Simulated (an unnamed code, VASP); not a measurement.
# Na2Te: VASP beside the unnamed code, part 2 of 2

One calculation is typed for both programs; each brings its own data sets and cutoff. How far apart do they land?  The cell comes out of the VASP series on this material, whose earlier steps may have relaxed, scaled or displaced it; both programs get it as it stands.

VASP 6.6.1 and the unnamed code.

So far. Step 4 (Comparison): The walks stopped with 0.00 GPa left in the unnamed code and 0.01 GPa in VASP; each walk ends within a tolerance, so the volume difference is uncertain by about these residues over the bulk modulus, most in soft cells.

## Step 5: unnamed code: relaxation of cell and atoms, r2SCAN with rVV10

Level of this step: the unnamed code beside VASP: Kohn-Sham DFT, plane waves, r2SCAN with rVV10 (unnamed code).

The relaxed volume is the usual yardstick between codes: its relative difference is about their pressure difference at one cell divided by the bulk modulus. The cell compared in this pair holds 94.29 Å³, against 89.94 Å³ for the pair before.

The cell comes out of the VASP series on this material, whose earlier steps may have relaxed, scaled or displaced it; both programs get it as it stands.

Input file input.yaml:

```yaml
crystal:
  lattice:
    - [0.0, 3.6125116389, 3.6125116389]
    - [3.6125116389, 0.0, 3.6125116389]
    - [3.6125116389, 3.6125116389, 0.0]
  atoms:
    - { symbol: Te, position: [0.0, 0.0, 0.0] }
    - { symbol: Na, position: [0.75, 0.75, 0.75] }
    - { symbol: Na, position: [0.25, 0.25, 0.25] }
hamiltonian:
  xc: r2scan
  pseudopotentials: { kind: paw }
  dispersion: rvv10
kpoints:
  mp_grid: { grid: [8, 8, 8] }
scf:
  occupations: { method: methfessel_paxton, width: 0.15 }
relax:
  f_tol: 0.01
  max_steps: 60
  cell: { stress_tol: 0.05 }
output:
  forces: true
  stress: true
```

Started as:

```
$ dft run input.yaml --threads 4 --pin off --max-ram 9216MiB --backend cpu --events-out ev --progress --plain --runs-dir out
```

Numbers of over 12 decimals in the logs are rounded to 6 here.

Log:

```text
[...]
Crystal: 3 atoms, lattice volume = 94.288 Å³
Basis set: ecut = 500 eV, 2421 PW (Γ), exchange–correlation on 180×180×180 points (64 copies of the dense FFT grid, shifted against one another)
Bands: 21, of which v1, the nominal top of the filled ones, is band 17 counted from 1 (16 counted from 0)
Symmetry: 48 space group operations
[...]
k-points: 29 of 512
[...]
-0.000000      -0.000000       0.046482
  P = ⅓ Tr σ = 0.0465 GPa (0.465 kbar)
--- Relaxed structure (2 steps of the walk, 2 accepted, 1 SCFs on fresh bases) ---
[...]
cell:  # Å, volume = 94.6094 Å³
    - [0.0, 3.616608, 3.616608]
    - [3.616608, 0, 3.616608]
    - [3.616608, 3.616608, 0]
  atoms:
    - { symbol: Te, position: [0, 0, 0] }
    - { symbol: Na, position: [0.75, 0.75, 0.75] }
    - { symbol: Na, position: [0.250000, 0.250000, 0.250000] }
[key lines of the parts left out:]
SCF converged after 4 iterations
Free energy (F): -9972.487907 eV
Fermi energy:    4.013695 eV
```

The job ended after 8.2 s (4 threads of Arm Neoverse V2, shared host; peak memory 0.82 GiB; 31 s of CPU time).

## Step 6: VASP: relaxation of cell and atoms, r2SCAN with rVV10

The same cell, functional, mesh and smearing now go to VASP, with its own data sets and cutoff.

Input file INCAR:

```
SYSTEM = Na2Te
PREC = Accurate
ENCUT = 450
EDIFF = 1E-06
NELM = 100
ISMEAR = 1
SIGMA = 0.15
LREAL = .FALSE.
ALGO = Normal
METAGGA = R2SCAN
LUSE_VDW = .TRUE.
IVDW_NL = 2
BPARAM = 11.95
CPARAM = 0.0093
LASPH = .TRUE.
NBANDS = 16
LORBIT = 11
LWAVE = .FALSE.
LCHARG = .FALSE.
KPAR = 4
IBRION = 2
NSW = 50
ISIF = 3
EDIFFG = -0.006
```

Input file POSCAR:

```
Na2Te
1.0
    0.0000000000      3.6125116389      3.6125116389
    3.6125116389      0.0000000000      3.6125116389
    3.6125116389      3.6125116389      0.0000000000
Te Na
1 2
Direct
    0.0000000000      0.0000000000      0.0000000000
    0.7500000000      0.7500000000      0.7500000000
    0.2500000000      0.2500000000      0.2500000000
```

Input file KPOINTS:

```
Automatic mesh
0
Gamma
8 8 8
0 0 0
```

The projector-augmented-wave data sets are Te and Na_pv (PBE family, release 64).

Started as:

```
$ mpirun -np 4 vasp_std
```

Log:

```text
[banner, memory and clock lines left out]
running    4 mpi-ranks, on    1 nodes
[...]
|                                                                             |
|               ----> ADVICE to this user running VASP <----                  |
|                                                                             |
|     You have switched on vdW-DFT.                                           |
|     This routine was written and supplied by Jiri Klimes. We recommend      |
|     that you carefully read and cite the following publications:            |
|       J. Klimes, D.R. Bowler, A. Michelides                                 |
|          J. Phys.: Cond Matt. 22 022201 (2010)                              |
|       J. Klimes, D.R. Bowler, A. Michelides                                 |
|          Phys. Rev. B. 83, 195131 (2011)                                    |
|     and references therein.                                                 |
|                                                                             |

[...]
DAV:  13    -0.351466220417E+02    0.98452E-05   -0.15775E-06  1176   0.628E-03    0.464E-03
Total rVV10 correction in eV:      0.7762342    24.5926502
Total rVV10 correction in eV:      0.7762342    24.5926502
Total rVV10 correction in eV:      0.7762342    24.5926502
Total rVV10 correction in eV:      0.7762342    24.5926502
DAV:  14    -0.351466164422E+02    0.55995E-05   -0.46661E-08   632   0.202E-03    0.285E-03
Total rVV10 correction in eV:      0.7762372    24.5926502
Total rVV10 correction in eV:      0.7762372    24.5926502
Total rVV10 correction in eV:      0.7762372    24.5926502
Total rVV10 correction in eV:      0.7762372    24.5926502
DAV:  15    -0.351466155999E+02    0.84229E-06   -0.71566E-09   560   0.846E-04
Total rVV10 correction in eV:      0.7762379    24.5926502
Total rVV10 correction in eV:      0.7762379    24.5926502
Total rVV10 correction in eV:      0.7762379    24.5926502
Total rVV10 correction in eV:      0.7762379    24.5926502
Total rVV10 correction in eV:      0.7762384    24.5926502
Total rVV10 correction in eV:      0.7762384    24.5926502
Total rVV10 correction in eV:      0.7762384    24.5926502
Total rVV10 correction in eV:      0.7762384    24.5926502
   1 F= -.35146616E+02 E0= -.35148213E+02  d E =-.351466E+02
[...]
reached required accuracy - stopping structural energy minimisation
```

Parts of OUTCAR (step 6):

```text
  Total       -0.0088746     -0.0088746     -0.0088746     -0.0000000     -0.0000000      0.0000000
  in kB       -0.1507999     -0.1507999     -0.1507999     -0.0000000     -0.0000000      0.0000000
  external PRESSURE =      -0.1507999 kB  Pullay stress =       0.0000000 kB

 POSITION                                       TOTAL-FORCE (eV/Angst)
 -----------------------------------------------------------------------------------
      0.00000      0.00000      0.00000        -0.000000     -0.000000      0.000000
      5.41877      5.41877      5.41877         0.000000      0.000000      0.000000
      1.80626      1.80626      1.80626         0.000000     -0.000000     -0.000000
 -----------------------------------------------------------------------------------
    total drift:                                0.000000      0.000000      0.000000

  FREE ENERGIE OF THE ION-ELECTRON SYSTEM (eV)
  ---------------------------------------------------
  free  energy   TOTEN  =       -35.1466155999 eV

  energy  without entropy=      -35.1514073862  energy(sigma->0) =      -35.14821286

[... 2 parts as in an earlier step ...]

[... 2 further parts left out ...]
[key lines of the parts left out:]
E-fermi :   0.6306
```

## Step 7: Differences

What differs besides the data sets and the points named for the pairs above, as far as they apply: VASP keeps PBE cores, the unnamed code makes them for the functional; the cutoff is 500 eV in the unnamed code and 450 eV in VASP. Total energies have different zeros and are not compared.

The two programs side by side:

```csv
quantity,unnamed code,VASP,difference
volume (Å³),94.61,94.29,+0.34 %
"edge a after relaxation, in the typed setting (Å)",5.115,5.109,+0.11 %
```

The walks stopped with 0.05 GPa left in the unnamed code and -0.02 GPa in VASP; each walk ends within a tolerance, so the volume difference is uncertain by about these residues over the bulk modulus, most in soft cells.

## Step 8: What came out

```yaml
difference_in_volume_relaxation_of_cell_and_atoms_lda: 0.12 %
difference_in_volume_relaxation_of_cell_and_atoms_r2scan_with_rvv10: 0.34 %
```

In words: The difference in volume is 0.34 % (relaxation of cell and atoms, r2SCAN with rVV10), within the 1.2 % picked in this series as the mark of a large difference, as far as the stopping tolerances let one tell. How closely two codes agree says nothing of how well the functional describes the real material.

[Lines on the potential files, build, host, timing and source positions are cut from VASP's logs without a mark.]

[Logs are printed without paths, hosts, clocks, repeated set-up lines and the standing remarks that a program may print on its own settings, such as how far it seeks lower states.]

[Hosts, paths, dates, database ids (printed as entryN), source tags and the programs' standing remarks are cut or masked in the printed files.]
